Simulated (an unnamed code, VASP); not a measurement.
# AlRu: VASP beside the unnamed code, part 2 of 2

Aim: how closely do two programs agree when they are given the same cell, functional and k mesh? The cell is taken from a series of runs on this material, whose earlier steps may have relaxed, scaled, displaced or heated it; both programs get it as it stands.

VASP 6.6.1 and the unnamed code.

So far: The starting structure; VASP: zone-centre phonons, LDA.

## (3) the unnamed code: zone-centre phonons, LDA

Level of this step: the unnamed code beside VASP: Kohn-Sham DFT, plane waves, LDA (unnamed code).

The unnamed code runs on its PAW soft_1 files.

The same cell, functional (in two slightly different forms), mesh and smearing now go to the unnamed code, which takes its cutoff from its data sets.

Input file input.yaml:

```yaml
crystal:
  lattice:
    - [2.9153998999, -0.0503706884, 0.0]
    - [-0.0503706884, 2.9153998999, 0.0]
    - [0.0, 0.0, 2.9944418616]
  atoms:
    - { symbol: Al, position: [0.0, 0.0, 0.0] }
    - { symbol: Ru, position: [0.5, 0.5, 0.5] }
kpoints:
  mp_grid: { grid: [16, 16, 16] }
hamiltonian:
  xc: lda
  pseudopotentials: { kind: paw, paw: { folder: soft_1 }, xc_functional: pbe }
scf:
  occupations: { method: methfessel_paxton, width: 0.2 }
output:
  eigenvalues: true
phonons:
  method: dfpt
```

The run is started by

```console
$ dft run input.yaml --threads 4 --pin off --max-ram 10240MiB --backend cpu --events-out ev --progress --plain --runs-dir out
```

Numbers of over 12 decimals in the logs are rounded to 6 here.

Log:

```text
zone centre: on kpoints.mp_grid the ground state, and the responses unless they are solved on pairs of k-points, stand on 1170 of the mesh's 4096 k-points, reduced under 4 symmetry operations, with k and −k counted as one. Each operation leaves every solved displacement unchanged or reverses it
Engine: dft, aarch64-unknown-linux-gnu
Pseudopotentials: kind: paw
Pseudopotential: Al, paw, valence charge 3, recommended cutoff 420 eV (normal), soft_1/Al.paw
Pseudopotential: Ru, paw, valence charge 16, recommended cutoff 420 eV (normal), soft_1/Ru.paw
Functional definition: SPW92
  exchange = slater_x
  correlation = pw_c
Crystal: 2 atoms, lattice volume = 25.444 Å³
Basis set: ecut = 420 eV, 479 PW (Γ), exchange–correlation on 40×40×48 points (8 copies of the dense FFT grid, shifted against one another)
Bands: 14, of which v1, the nominal top of the filled ones, is band 10 counted from 1 (9 counted from 0)
Symmetry: 8 space group operations
k-points: 1170 of 4096 (irreducible under 4 space group operations)
Non-local potential: Al, projectors of the file, l = 0: 2, l = 1: 2, l = 2: 1
Non-local potential: Ru, projectors of the file, l = 0: 3, l = 1: 2, l = 2: 2, l = 3: 1
PAW form: soft (Blöchl's): semilocal exchange-correlation on the pseudo side does not see the compensation charge
PAW frozen core: Al, regenerated for the run's functional, and the local potential with it (the file was generated under x = pbe(κ = 0.804, μ = 0.219515), c = pbe(β = 0.066725))
PAW frozen core: Ru, regenerated for the run's functional, and the local potential with it (the file was generated under x = pbe(κ = 0.804, μ = 0.219515), c = pbe(β = 0.066725))
PAW one-centre angular grid: Al, 110 points (default); XC on 64 Gauss nodes
PAW one-centre angular grid: Ru, 590 points (default); XC on 64 Gauss nodes
Initial density: superposition of atomic densities (chi_scale 0.1, normalization cell, long waves kept (reshape's long-wave potential 0.00 eV rms))
Initial wavefunctions: pseudopotential atomic-orbital guess
Functional: x = slater, c = lda
SCF iter   1: F=—  HF=-6273.528074 eV  |F-HF|=—  |Δ(HF+E_count)|=         —  Δρ=1.18e-1  dr2=4.10e0  ethr=3.10e-3  ⟨swp⟩=4.8  Hψ=80388  notcnv=0
preconditioner: auto → none  [metal: Δε(μ)=0.006 eV  Ē_g=9.151 eV  σ=0.200 eV  W_gap=0.02  n_scr=6 (ndim 8)  ℏωp=24.4 eV  f_vac=0.000  D(μ)=1.36/eV (n_scr^D=18)  sad-step TF]
SCF iter   2: F=—  HF=-6272.835826 eV  |F-HF|=—  |Δ(HF+E_count)|=   6.92e-1  S|Δr|=    0.00e0  Δρ=6.94e-2  dr2=1.49e0  ethr=3.10e-3  ⟨swp⟩=2.9  Hψ=37225  notcnv=0  defer=81
SCF iter   3: F=—  HF=-6272.475031 eV  |F-HF|=—  |Δ(HF+E_count)|=   3.61e-1  S|Δr|=    0.00e0  Δρ=4.14e-3  dr2=4.65e-3  ethr=3.10e-3  ⟨swp⟩=2.0  Hψ=26872  notcnv=0  defer=81
SCF iter   4: F=—  HF=-6272.474572 eV  |F-HF|=—  |Δ(HF+E_count)|=   4.59e-4  S|Δr|=    0.00e0  Δρ=5.23e-4  dr2=2.54e-5  ethr=2.45e-5  ⟨swp⟩=1.1  Hψ=25676  notcnv=0  defer=81
SCF iter   5: F=—  HF=-6272.474582 eV  |F-HF|=—  |Δ(HF+E_count)|=   9.65e-6  S|Δr|=    0.00e0  Δρ=1.11e-4  dr2=2.57e-6  ethr=1.33e-7  ⟨swp⟩=2.1  Hψ=26716  notcnv=0  defer=81
SCF iter   6: F=—  HF=-6272.474580 eV  |F-HF|=—  |Δ(HF+E_count)|=   1.44e-6  S|Δr|=    0.00e0  Δρ=2.96e-5  dr2=1.05e-7  ethr=1.35e-8  ⟨swp⟩=2.7  Hψ=27649  notcnv=0  defer=81
SCF iter   7: F=—  HF=-6272.474582 eV  |F-HF|=—  |Δ(HF+E_count)|=   1.55e-6  S|Δr|=    0.00e0  Δρ=3.77e-6  dr2=1.66e-9  ethr=5.50e-10  ⟨swp⟩=2.1  Hψ=27338  notcnv=0  defer=81
SCF iter   8: F=-6272.474582 eV  HF=-6272.474582 eV  |F-HF|=1.82e-12  |Δ(HF+E_count)|=  4.24e-10  S|Δr|=    0.00e0  Δρ=2.66e-7  dr2=7.40e-12  ethr=1.00e-12  ⟨swp⟩=4.6  Hψ=81937  notcnv=0
the search or the solves at the SCF's close seem to have found levels that the self-consistency loop had missed (the run counts 2). By its estimate they hold under 1e-12 electrons; where the run keeps them, the occupations were computed again with them
SCF 1 converged in 8 iterations: F = -6272.474582 eV  dr2 = 7.40e-12
  greatest PAW one-centre occupation: 1.000 electrons in one spin orbital (limit 2), on the Ru atom at site 1 (counted from 0), in its partial waves of l = 0
DFPT response loops at Γ: preconditioner auto → Kerker (q_TF=auto, 2.599 Å⁻¹) (partly filled bands, converged f_vac=0.000); β = 1.00, the filter's whole step (`scf.mixing.beta` (0.50) is not read by the response loops under this deck's `scf.mixing.preconditioner`; to damp them name `kerker` or `kerker_dos`, under which they read `scf.mixing.beta`, and type it under 1.00, their step now; both keys bind the ground state too); Broyden in place of MSR1
SCF converged after 8 iterations
Stability not checked: this state was not tested for a lower state beside it, because cold or Methfessel-Paxton smearing, or corrected tetrahedra, fill the levels in a way that the test cannot read (fill_not_monotonic; see scf.lower_state_search)
Free energy (F): -6272.474582 eV
Harris-Foulkes:  -6272.474582 eV  (|F-HF|=1.82e-12)
Internal energy: -6272.473386 eV  (E = F + TS)
E sigma→0 (E₀):  -6272.474283 eV
Entropy (-TS):   -0.001196 eV (-0.598 meV/atom)
Fermi energy:    16.746692 eV
--- Per-component energies (eV) ---
  E_band       = -109.223894
  E_kinetic    = 491.083007
  E_local      = -1769.337994  (includes V_loc(G=0)·N_el)
  E_nonlocal   = 432.084107
  E_hartree    = 640.379424
  E_xc         = -209.406159
  E_vxc        = -247.814123  (∫ρ·V_xc dr)
  E_paw        = -3829.223842  (= ΣΔE_a)
  E_vpaw       = -295.998302  (= ΣTr[D̂ρ^β])
  E_aug_tail   = 0.000601  (compensation charges beyond the density's cutoff)
  E_ewald      = -2028.679932
  E_core_change = 0.627401  (= ΣΔE_core)
  E_smearing   = -0.001196  (= −TS)
  E_closure    = 0.000000  (closes the sum)
  Σ components = -6272.474582   (vs F -6272.474582, Δ=0.00e0)
--- Band table (eV; the first three rows and the last of 1170) ---
  k-point 0: bands = [... 6 lower, 12.8679, 16.7839, 16.9646, 17.0380, 22.4533, 23.2733, 23.3152, 27.9533]
  k-point 1: bands = [... 6 lower, 12.8936, 16.6907, 16.8763, 17.0469, 22.1197, 23.4302, 23.4589, 27.7595]
  k-point 2: bands = [... 6 lower, 12.9682, 16.4434, 16.6410, 17.0725, 21.3418, 23.8606, 23.8678, 27.2478]
  k-point 1169: bands = [... 6 lower, 11.9075, 18.3608, 18.5749, 19.4766, 20.7408, 20.9136, 21.3365, 25.4334]
--- Phonons (Γ-DFPT): 4 representative perturbations + reference, on 1170 of 4096 k-points (Σ response iterations 12) ---
  k mesh reduced under 4 symmetry operations, with k and −k counted as one. Each operation leaves every solved displacement unchanged or reverses it
  ASR residual: 8.975e-5 → 0.000e0 eV/Å²; symmetrization residual: 2.281e-6 eV/Å²
  ASR residual per site (eV/Å²): 6.26e-5 8.98e-5
  Γ frequencies (cm⁻¹): 0.00 0.00 0.00 306.00 338.81 354.59
  non-analytic LO–TO correction: not included (Born effective charges unavailable; polar crystals: no LO–TO splitting at Γ)
```

The job ended after 38 s (4 threads of Arm Neoverse V1, shared host; peak memory 1.3 GiB).

In the SCF lines HF is the Harris–Foulkes energy and dr2 the Hartree energy of the density residual, in eV; the loop may stop once dr2 is under the threshold and the program's other checks hold. Hψ counts applications of the Hamiltonian.

## (4) Differences

Known differences besides the potentials themselves: the data sets hold 19 valence electrons in the unnamed code (on its PAW soft_1 files) and 17 in VASP; the cutoff is 420 eV in the unnamed code and 500 eV in VASP; VASP's log shows a relativistic correction to its local exchange, the unnamed code's none. Total energies have different zeros and are not compared.

The two programs side by side:

```csv
quantity,unnamed code,VASP,difference
optical mode 1 (cm⁻¹),306.0,308.1,-0.69 %
optical mode 2 (cm⁻¹),338.8,341.3,-0.73 %
optical mode 3 (cm⁻¹),354.6,357.1,-0.70 %
```

Modes are paired by rising frequency, not by their patterns, so a pair may set unlike modes beside each other; they are those without the splitting of longitudinal modes.

## (5) Outcome

| Quantity | Value |
| --- | --- |
| r.m.s. difference of the optical zone-centre modes, each program's sorted by frequency (zone-centre phonons, LDA) | 2.4 cm⁻¹ |
| difference in optical mode 2 (zone-centre phonons, LDA) | -0.7 % |

What this shows: The r.m.s. difference of the optical zone-centre modes, each program's sorted by frequency is 2.4 cm⁻¹ (zone-centre phonons, LDA). The data sets hold unlike numbers of valence electrons (19 in the unnamed code and 17 in VASP), so part of the differences may come from the potentials. Among the rows given in per cent, the largest difference of the zone-centre phonons, LDA pair is in optical mode 2, -0.7 %. Such differences can come from data sets, numerical settings and the points named under the comparisons, not from the functional's error against experiment.

[Lines on the potential files, build, host, timing and source positions are cut from VASP's logs without a mark.]

[Logs are printed without paths, hosts, clocks, repeated set-up lines and the standing remarks that a program may print on its own settings, such as how far it seeks lower states.]

[Hosts, paths, dates, database ids (printed as entryN), source tags and the programs' standing remarks are cut or masked in the printed files.]

[VASP runs that did not converge can be left out without a line of their own.]
